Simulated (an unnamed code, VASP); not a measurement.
# TaS2: VASP beside the unnamed code

One calculation is typed for both programs; each brings its own data sets. How far apart do they land? The cell is taken from a series of runs on this material, whose earlier steps may have relaxed, scaled, displaced or heated it; both programs get it as it stands.

Calculated with the unnamed code; plane waves, with VASP 6.6.1 beside it; PBEsol.

### 1. The starting structure

Symmetry: P-3m1, No. 164, trigonal system. Conventional cell: a = 3.319 Å, b = 3.319 Å, c = 5.925 Å, α = 90.00°, β = 90.00°, γ = 120.00°. Nearest to Ta lie 6 S at 2.46 Å. S has 3 Ta at 2.46 Å nearest. Farther neighbours and most contacts between anions are not listed.

### 2. VASP: relaxation of cell and atoms, PBEsol, pair 1

The relaxed volume is the usual yardstick between codes: in a stiff, nearly cubic crystal its relative difference is about their pressure difference at one cell divided by the bulk modulus.

Lines of VASP's logs that name or quote its potential files are left out.

Contents of INCAR:

```
SYSTEM = TaS2
PREC = Accurate
ENCUT = 500
EDIFF = 1E-07
NELM = 120
ISMEAR = 0
SIGMA = 0.1
LREAL = .FALSE.
ALGO = Normal
GGA = PS
NBANDS = 17
LASPH = .TRUE.
LORBIT = 11
LWAVE = .FALSE.
LCHARG = .FALSE.
ISIF = 3
IBRION = 2
NSW = 80
EDIFFG = -0.005
GGA_COMPAT = .FALSE.
NELMIN = 4
KPAR = 2
```

Contents of POSCAR:

```
TaS2
1.0
    3.3192130000      0.0000000000      0.0000000000
   -1.6596060000      2.8745230000      0.0000000000
    0.0000000000      0.0000000000      5.9250010000
Ta S
1 2
Direct
    0.0000000000      0.0000000000      0.0000000000
    0.3333331169      0.6666664347      0.2597778465
    0.6666664078      0.3333332174      0.7402221535
```

Contents of KPOINTS:

```
Automatic mesh
0
Gamma
15 15 8
0 0 0
```

The projector-augmented-wave data sets are Ta_pv and S (PBE family, release 64).

The run is started by

```sh
mpirun -np 2 vasp_std
```

Numbers of over 12 decimals in the logs are rounded to 6 here.

Output:

```text
[banner, memory and clock lines left out]
running    2 mpi-ranks, on    1 nodes
 distrk:  each k-point on    1 cores,    2 groups
 distr:  one band on    1 cores,    1 groups

 POSCAR found type information on POSCAR TaS
 POSCAR found :  2 types and       3 ions
|                                                                             |
|               ----> ADVICE to this user running VASP <----                  |
|                                                                             |
|     You enforced a specific xc type in the INCAR file but a different       |
|     [... a line on the potential file left out ...]
|     I HOPE YOU KNOW WHAT YOU ARE DOING!                                     |
|                                                                             |

 LDA part: xc-table for (Slater+PW92), standard interpolation
 POSCAR, INCAR and KPOINTS ok, starting setup
 FFT: planning ... GRIDC
 FFT: planning ... GRID_SOFT
 FFT: planning ... GRID
 WAVECAR not read
 entering main loop
       N       E                     dE             d eps       ncg     rms          rms(c)
DAV:   1     0.145305384171E+03    0.14531E+03   -0.11344E+04  6528   0.118E+03
DAV:   2    -0.196971909738E+02   -0.16500E+03   -0.16214E+03  8457   0.295E+02
DAV:   3    -0.259474556510E+02   -0.62503E+01   -0.62016E+01  8599   0.551E+01
DAV:   4    -0.260176802009E+02   -0.70225E-01   -0.70151E-01  8749   0.635E+00
DAV:   5    -0.260188087519E+02   -0.11286E-02   -0.11284E-02  8922   0.787E-01    0.200E+01
DAV:   6    -0.247259032096E+02    0.12929E+01   -0.56427E+00  7742   0.148E+01    0.103E+01
DAV:   7    -0.246014437069E+02    0.12446E+00   -0.81633E-01  7506   0.512E+00    0.428E+00
DAV:   8    -0.245825986289E+02    0.18845E-01   -0.16051E-01  8796   0.257E+00    0.970E-01
DAV:   9    -0.245799096750E+02    0.26890E-02   -0.73036E-03  8275   0.636E-01    0.434E-01
DAV:  10    -0.245795936118E+02    0.31606E-03   -0.33573E-03  7732   0.368E-01    0.845E-02
DAV:  11    -0.245796040166E+02   -0.10405E-04   -0.28972E-04  7424   0.105E-01    0.364E-02
DAV:  12    -0.245796167239E+02   -0.12707E-04   -0.39313E-05  8163   0.472E-02    0.130E-02
DAV:  13    -0.245796154359E+02    0.12879E-05   -0.14157E-05  8028   0.251E-02    0.380E-03
DAV:  14    -0.245796155431E+02   -0.10721E-06   -0.10411E-06  8429   0.721E-03    0.281E-03
DAV:  15    -0.245796155149E+02    0.28241E-07   -0.85318E-08  5562   0.231E-03
   1 F= -.24579616E+02 E0= -.24576135E+02  d E =-.245796E+02
[...]
2 F= -.24579514E+02 E0= -.24576033E+02  d E =0.101761E-03
[...]
3 F= -.24579665E+02 E0= -.24576185E+02  d E =-.493422E-04
[...]
4 F= -.24579665E+02 E0= -.24576185E+02  d E =-.493959E-04
 curvature:  -0.18 expect dE=-0.307E-05 dE for cont linesearch -0.166E-09
 trial: gam= 0.06205 g(F)=  0.793E-07 g(S)=  0.165E-04 ort =-0.498E-06 (trialstep = 0.874E+00)
 search vector abs. value=  0.176E-04
 bond charge predicted
       N       E                     dE             d eps       ncg     rms          rms(c)
DAV:   1    -0.245797016133E+02   -0.36693E-04   -0.11864E-03  6592   0.253E-01    0.371E-02
DAV:   2    -0.245796783277E+02    0.23286E-04   -0.96035E-05  8168   0.557E-02    0.165E-02
DAV:   3    -0.245796746772E+02    0.36505E-05   -0.11109E-05  8391   0.242E-02    0.609E-03
DAV:   4    -0.245796737899E+02    0.88734E-06   -0.26130E-06  8694   0.108E-02    0.392E-03
DAV:   5    -0.245796739129E+02   -0.12303E-06   -0.28052E-07  6371   0.335E-03    0.122E-03
DAV:   6    -0.245796739770E+02   -0.64078E-07   -0.39006E-08  3622   0.140E-03
   5 F= -.24579674E+02 E0= -.24576202E+02  d E =-.906619E-05
 trial-energy change:   -0.000009  1 .order   -0.000009   -0.000014   -0.000004
 step:   1.1758(harm=  1.1758)  dis= 0.00015  next Energy=   -24.579675 (dE=-0.974E-05)
 reached required accuracy - stopping structural energy minimisation
```

Hardware: 2 MPI ranks of Intel Xeon Platinum 8559C (Emerald Rapids), shared host.

From OUTCAR (step 2):

```text
ion  position               nearest neighbor table
   1  0.000  0.000  0.000-   3 2.46   2 2.46   2 2.46   3 2.46   3 2.46   2 2.46
   2  0.333  0.667  0.260-   1 2.46   1 2.46   1 2.46
   3  0.667  0.333  0.740-   1 2.46   1 2.46   1 2.46

  LATTYP: Found a hexagonal cell.
 ALAT       =     3.3192130000
 C/A-ratio  =     1.7850620011

 Subroutine GETGRP returns: Found 12 space group operations
 (whereof 12 operations were pure point group operations)

The static configuration has the point symmetry D_3d.

 Found    192 irreducible k-points:

   k-points           NKPTS =    192   k-points in BZ     NKDIM =    192   number of bands    NBANDS=     17

   dimension x,y,z NGX =    24 NGY =   24 NGZ =   48
   dimension x,y,z NGXF=    48 NGYF=   48 NGZF=   96

   ENCUT  =  500.0 eV  36.75 Ry    6.06 a.u.   6.05  6.05 10.80*2*pi/ulx,y,z

   NELECT =      23.0000    total number of electrons

 k-points in reciprocal lattice and weights: Automatic mesh
   0.00000000  0.00000000  0.00000000       0.001
   0.06666667  0.00000000  0.00000000       0.003
   0.13333333  0.00000000  0.00000000       0.003
   0.20000000  0.00000000  0.00000000       0.003
   0.26666667  0.00000000  0.00000000       0.003
   0.33333333  0.00000000  0.00000000       0.003
   0.40000000  0.00000000  0.00000000       0.003
   0.46666667  0.00000000  0.00000000       0.003
   0.06666667  0.06666667  0.00000000       0.003
[...]
0.33333333  0.26666667  0.50000000       0.007
   0.33333333  0.33333333  0.50000000       0.001

 average (electrostatic) potential at core
       1 -37.6747       2 -86.2775       3 -86.2775

 E-fermi :   5.6045

 k-point     1 :       0.0000    0.0000    0.0000
  band No.  band energies     occupation
    ...
      8       1.8273      2.00000
      9       4.3164      2.00000
     10       5.0776      2.00000
     11       5.0776      2.00000
     12       5.5265      1.72979
     13       5.8015      0.00535
     14       5.8015      0.00534
     15       9.4619      0.00000
     16       9.4619      0.00000
     17      10.9605      0.00000

 k-point     2 :       0.0667    0.0000    0.0000
  band No.  band energies     occupation
    ...
      8       1.8637      2.00000
      9       4.3509      2.00000
     10       4.4686      2.00000
     11       4.7391      2.00000
     12       5.5549      1.51717
     13       6.0530      0.00000
     14       6.1412      0.00000
     15       9.3081      0.00000
     16       9.4649      0.00000
     17      11.2902      0.00000

 k-point     3 :       0.1333    0.0000    0.0000
  band No.  band energies     occupation
    ...
      8       1.9551      2.00000
      9       3.3707      2.00000
     10       4.2499      2.00000
     11       4.3866      2.00000
     12       5.4520      1.96892
     13       6.3630      0.00000
     14       6.6284      0.00000
     15       9.2307      0.00000
     16       9.5204      0.00000
     17      12.0136      0.00000

  Total       -0.0049600     -0.0049600      0.0051132     -0.0000000      0.0000000      0.0000000
  in kB       -0.1404684     -0.1404684      0.1448050     -0.0000000      0.0000000      0.0000000
  external PRESSURE =      -0.0453773 kB  Pullay stress =       0.0000000 kB

  energy-cutoff  :      500.00
  volume of cell :       56.57
      direct lattice vectors                 reciprocal lattice vectors
     3.319042916 -0.000000000  0.000000000     0.301291675  0.173950764  0.000000000
    -1.659520958  2.874375703  0.000000000     0.000000000  0.347901633 -0.000000000
    -0.000000000  0.000000000  5.930092053    -0.000000000 -0.000000000  0.168631446

 POSITION                                       TOTAL-FORCE (eV/Angst)
 -----------------------------------------------------------------------------------
      0.00000      0.00000      0.00000         0.000000      0.000000      0.000000
     -0.00000      1.91625      1.54112        -0.000000      0.000000     -0.001067
      1.65952      0.95812      4.38897         0.000000     -0.000000      0.001067
 -----------------------------------------------------------------------------------
    total drift:                                0.000507      0.000507     -0.000000

  FREE ENERGIE OF THE ION-ELECTRON SYSTEM (eV)
  ---------------------------------------------------
  free  energy   TOTEN  =       -24.5796739770 eV

  energy  without entropy=      -24.5727299088  energy(sigma->0) =      -24.57620194

 reached required accuracy - stopping structural energy minimisation

 total charge
# of ion       s       p       d       tot
------------------------------------------
    1        0.308   6.223   2.312   8.843
    2        1.350   2.357   0.000   3.707
    3        1.350   2.357   0.000   3.707
--------------------------------------------------
tot          3.008  10.937   2.312  16.257

[... 3 further parts left out ...]
```

### 3. The unnamed code: relaxation of cell and atoms, PBEsol, pair 1

The unnamed code runs on its PAW soft_1 files.

The same cell, functional, mesh and smearing now go to the unnamed code, which takes its cutoff from its data sets.

Contents of input.yaml:

```yaml
crystal:
  lattice:
    - [3.3192128028, 0.0, 0.0]
    - [-1.6596064014, 2.8745226078, 0.0]
    - [0.0, 0.0, 5.9250013161]
  atoms:
    - { symbol: Ta, position: [0.0, 0.0, 0.0] }
    - { symbol: S, position: [0.3333333333, 0.6666666667, 0.2597778088] }
    - { symbol: S, position: [0.6666666667, 0.3333333333, 0.7402221912] }
kpoints:
  mp_grid: { grid: [15, 15, 8] }
hamiltonian:
  xc: pbesol
  pseudopotentials: { kind: paw, paw: { folder: soft_1 }, xc_functional: pbe }
scf:
  occupations: { method: gaussian, width: 0.1 }
output:
  forces: true
  stress: true
  eigenvalues: true
  write_density: true
  write_potential: true
  elf: true
  volumetric_format: npy
relax:
  adjacent_minimum: "off"
  f_tol: 0.005
  max_steps: 80
  cell: { stress_tol: 0.05 }
```

The run is started by

```sh
dft run input.yaml --threads 4 --pin off --max-ram 16384MiB --backend cpu --events-out ev --progress --plain --runs-dir out
```

Output:

```text
Engine: dft, aarch64-unknown-linux-gnu
Pseudopotentials: kind: paw
Pseudopotential: Ta, paw, valence charge 13, recommended cutoff 420 eV (normal), soft_1/Ta.paw
Pseudopotential: S, paw, valence charge 6, recommended cutoff 420 eV (normal), soft_1/S.paw
Functional definition: PBEsol
  exchange = pbesol_x
  correlation = pbesol_c
Crystal: 3 atoms, lattice volume = 56.531 Å³
Basis set: ecut = 420 eV, 1123 PW (Γ), exchange–correlation on 48×48×80 points (8 copies of the dense FFT grid, shifted against one another)
Bands: 17, of which v1, the nominal top of the filled ones, is band 13 counted from 1 (12 counted from 0)
Symmetry: 12 space group operations
Space group: P-3m1 (ITA 164), of the structure as read, at distance tolerance 3.8e-5 Å
k-points: 192 of 1800
Non-local potential: Ta, projectors of the file, l = 0: 3, l = 1: 2, l = 2: 2, l = 3: 1
Non-local potential: S, projectors of the file, l = 0: 2, l = 1: 2, l = 2: 1
PAW form: soft (Blöchl's): semilocal exchange-correlation on the pseudo side does not see the compensation charge
PAW frozen core: Ta, regenerated for the run's functional, and the local potential with it (the file was generated under x = pbe(κ = 0.804, μ = 0.219515), c = pbe(β = 0.066725))
PAW frozen core: S, regenerated for the run's functional, and the local potential with it (the file was generated under x = pbe(κ = 0.804, μ = 0.219515), c = pbe(β = 0.066725))
PAW one-centre angular grid: Ta, 590 points (default); XC on 64 Gauss nodes
PAW one-centre angular grid: S, 110 points (default); XC on 64 Gauss nodes
Initial density: superposition of atomic densities (chi_scale 0.1, normalization cell, long waves kept (reshape's long-wave potential 0.08 eV rms))
Initial wavefunctions: pseudopotential atomic-orbital guess
Functional: x = pbesol(κ = 0.804, μ = 0.123457), c = pbesol(β = 0.046)
SCF iter   1: F=—  HF=-11582.105324 eV  |F-HF|=—  |Δ(HF+E_count)|=         —  Δρ=6.09e-2  dr2=8.82e0  ethr=3.10e-3  ⟨swp⟩=6.1  Hψ=19871  notcnv=0
preconditioner: auto → Kerker (q_TF=auto, 2.381 Å⁻¹)  [metal: Δε(μ)=0.005 eV  Ē_g=8.482 eV  σ=0.100 eV  W_gap=0.03  n_scr=10 (ndim 8)  ℏωp=20.4 eV  f_vac=0.000  D(μ)=1.62/eV (n_scr^D=10)]
SCF iter   2: F=—  HF=-11581.171885 eV  |F-HF|=—  |Δ(HF+E_count)|=   9.33e-1  Δρ=3.61e-2  dr2=3.72e0  ethr=3.10e-3  ⟨swp⟩=3.0  Hψ=5978  notcnv=0  defer=27
SCF iter   3: F=—  HF=-11580.504894 eV  |F-HF|=—  |Δ(HF+E_count)|=   6.67e-1  Δρ=8.66e-3  dr2=8.73e-2  ethr=3.10e-3  ⟨swp⟩=3.2  Hψ=6242  notcnv=0  defer=27
SCF iter   4: F=—  HF=-11580.491539 eV  |F-HF|=—  |Δ(HF+E_count)|=   1.34e-2  Δρ=2.31e-3  dr2=7.60e-3  ethr=3.49e-4  ⟨swp⟩=2.3  Hψ=6186  notcnv=0  defer=28
SCF iter   5: F=—  HF=-11580.491455 eV  |F-HF|=—  |Δ(HF+E_count)|=   8.34e-5  Δρ=1.11e-3  dr2=1.24e-3  ethr=3.04e-5  ⟨swp⟩=2.3  Hψ=4486  notcnv=0  defer=28
SCF iter   6: F=—  HF=-11580.491767 eV  |F-HF|=—  |Δ(HF+E_count)|=   3.12e-4  Δρ=2.07e-4  dr2=3.59e-5  ethr=4.98e-6  ⟨swp⟩=2.1  Hψ=4976  notcnv=0  defer=28
SCF iter   7: F=—  HF=-11580.491766 eV  |F-HF|=—  |Δ(HF+E_count)|=   9.70e-7  Δρ=5.03e-5  dr2=2.10e-6  ethr=1.44e-7  ⟨swp⟩=2.1  Hψ=4669  notcnv=0  defer=28
SCF iter   8: F=—  HF=-11580.491768 eV  |F-HF|=—  |Δ(HF+E_count)|=   2.13e-6  Δρ=1.74e-5  dr2=2.29e-7  ethr=8.41e-9  ⟨swp⟩=2.0  Hψ=4864  notcnv=0  defer=28
SCF iter   9: F=-11580.491769 eV  HF=-11580.491769 eV  |F-HF|=7.08e-9  |Δ(HF+E_count)|=   1.74e-7  Δρ=4.14e-6  dr2=1.63e-8  ethr=4.00e-10  ⟨swp⟩=13.3  Hψ=26550  notcnv=0
SCF 1 converged in 9 iterations: F = -11580.491769 eV  dr2 = 1.63e-8
  greatest PAW one-centre occupation: 0.999 electrons in one spin orbital (limit 2), on the Ta atom at site 0 (counted from 0), in its partial waves of l = 0
relax step   1: F+E_penalty+E_count = -11580.49176860 eV  Δ(F+E_penalty+E_count) = +0.000e0 eV  max|allowed force component| = 4.481e-3 eV/Å  Δτ_max = 0.0000 Å  P = +0.055 GPa  Ω = 56.531 Å³  (9 SCF iters, dr2 threshold 1.00e-7 eV, accepted)
[...]
relax step   2: F+E_penalty+E_count = -11580.49177177 eV  Δ(F+E_penalty+E_count) = -3.174e-6 eV  max|allowed force component| = 1.065e-3 eV/Å  Δτ_max = 0.0019 Å  P = -0.006 GPa  Ω = 56.623 Å³  energy of the carried Pulay correction = -2.003e-5 eV  (5 SCF iters, dr2 threshold 2.68e-8 eV, accepted)
[...]
relax step   3: F+E_penalty+E_count = -11580.49179364 eV  Δ(F+E_penalty+E_count) = -2.186e-5 eV  max|allowed force component| = 1.074e-3 eV/Å  Δτ_max = 0.0000 Å  P = -0.006 GPa  Ω = 56.623 Å³  stress off target by 1.30e-2 GPa  SCF on the basis re-selected at this cell (its energy is not comparable with the rows above)  (6 SCF iters)
basis re-selected at this cell: Δ(F+E_penalty+E_count) = -2.186e-5 eV, ΔP = -0.000 GPa vs the last step (what re-selecting the basis moved, of the pressure what is left beyond the Pulay correction that the steps carried, after the strain that the cell walked since its last selection, with what the two solves' SCF thresholds leave and, on support functions, any second-order correction that the steps lacked; it is no m [...]
SCF converged after 6 iterations
Free energy (F): -11580.491794 eV
Harris-Foulkes:  -11580.491794 eV  (|F-HF|=9.09e-12)
Internal energy: -11580.484825 eV  (E = F + TS)
E sigma→0 (E₀):  -11580.488309 eV
Entropy (-TS):   -0.006969 eV (-2.323 meV/atom)
Fermi energy:    10.600826 eV
--- Per-component energies (eV) ---
  E_band       = -185.039723
  E_kinetic    = 604.142909
  E_local      = -1382.476587  (includes V_loc(G=0)·N_el)
  E_nonlocal   = 61.120692
  E_hartree    = 527.939251
  E_xc         = -495.142871
  E_vxc        = -399.065641  (∫ρ·V_xc dr)
  E_paw        = -9366.047367  (= ΣΔE_a)
  E_vpaw       = -124.639788  (= ΣTr[D̂ρ^β])
  E_aug_tail   = 0.000101  (compensation charges beyond the density's cutoff)
  E_ewald      = -1530.358564
  E_core_change = 0.337612  (= ΣΔE_core)
  E_smearing   = -0.006969  (= −TS)
  E_closure    = 0.000000  (closes the sum)
  Σ components = -11580.491794   (vs F -11580.491794, Δ=0.00e0)
--- Forces (eV/Å), atoms counted from 1 ---
  atom   1  Ta     0.00000000     0.00000000     0.00000000
  atom   2  S      0.00000000    -0.00000000    -0.00107374
  atom   3  S      0.00000000     0.00000000     0.00107374
  max |Σ_I F_I| component: 1.73e-18 eV/Å
--- Stress (GPa, compression-positive) ---
       -0.012985      -0.000000       0.000000
        0.000000      -0.012985       0.000000
        0.000000       0.000000       0.008301
  P = ⅓ Tr σ = -0.0059 GPa (-0.059 kbar)
--- Band table (eV; the first three rows and the last of 192) ---
  k-point 0: bands = [... 9 lower, 9.2991, 10.0555, 10.0555, 10.5288, 10.7921, 10.7921, 14.4593, 14.4593]
  k-point 1: bands = [... 9 lower, 8.8334, 10.0306, 10.0306, 10.7878, 10.7878, 10.8579, 14.5207, 14.5207]
  k-point 2: bands = [... 9 lower, 8.0116, 9.9721, 9.9721, 10.7773, 10.7773, 11.2960, 14.6726, 14.6726]
  k-point 191: bands = [... 9 lower, 6.7454, 7.0761, 7.0761, 11.8825, 11.8825, 12.1794, 15.7712, 15.7712]
--- Relaxed structure (2 steps of the walk, 2 accepted, 1 SCFs on fresh bases) ---
  F+E_penalty+E_count = -11580.49179364 eV   max|allowed force component| = 1.074e-3 eV/Å   (the final SCF, on the basis selected at the relaxed cell)
  cell:  # Å, volume = 56.6234 Å³
    - [3.319422, 0.0, 0.0]
    - [-1.659711, 2.874704, 0]
    - [0.0, 0, 5.933906]
  atoms:
    - { symbol: Ta, position: [0, 0, 0.0] }
    - { symbol: S, position: [0.333333, 0.666667, 0.259449] }
    - { symbol: S, position: [0.666667, 0.333333, 0.740551] }
```

Elapsed: 8.4 s, on 4 threads of Arm Neoverse V1, shared host; peak memory 0.48 GiB.

### 4. Side by side

Known differences besides the potentials themselves: the data sets hold 25 valence electrons in the unnamed code (on its PAW soft_1 files) and 23 in VASP; the cutoff is 420 eV in the unnamed code and 500 eV in VASP; the unnamed code makes its cores anew for this functional, VASP keeps those of its PBE data sets; the unnamed code adds a Pulay correction to the stress that steers its cell, VASP none. Total energies have different zeros and are not compared.

Both answers:

| quantity | unnamed code | VASP | difference |
| --- | --- | --- | --- |
| volume (Å³) | 56.62 | 56.57 | +0.09 % |
| edge a after relaxation, in the typed setting (Å) | 3.319 | 3.319 | +0.01 % |
| edge c after relaxation, in the typed setting (Å) | 5.934 | 5.930 | +0.06 % |

[end of part 1 of 2]

[Lines on the potential files, build, host, timing and source positions are cut from VASP's logs without a mark.]

[Logs are printed without paths, hosts, clocks, repeated set-up lines and the standing remarks that a program may print on its own settings, such as how far it seeks lower states.]

[Hosts, paths, dates, database ids (printed as entryN), source tags and the programs' standing remarks are cut or masked in the printed files.]

[VASP runs that did not converge can be left out without a line of their own.]
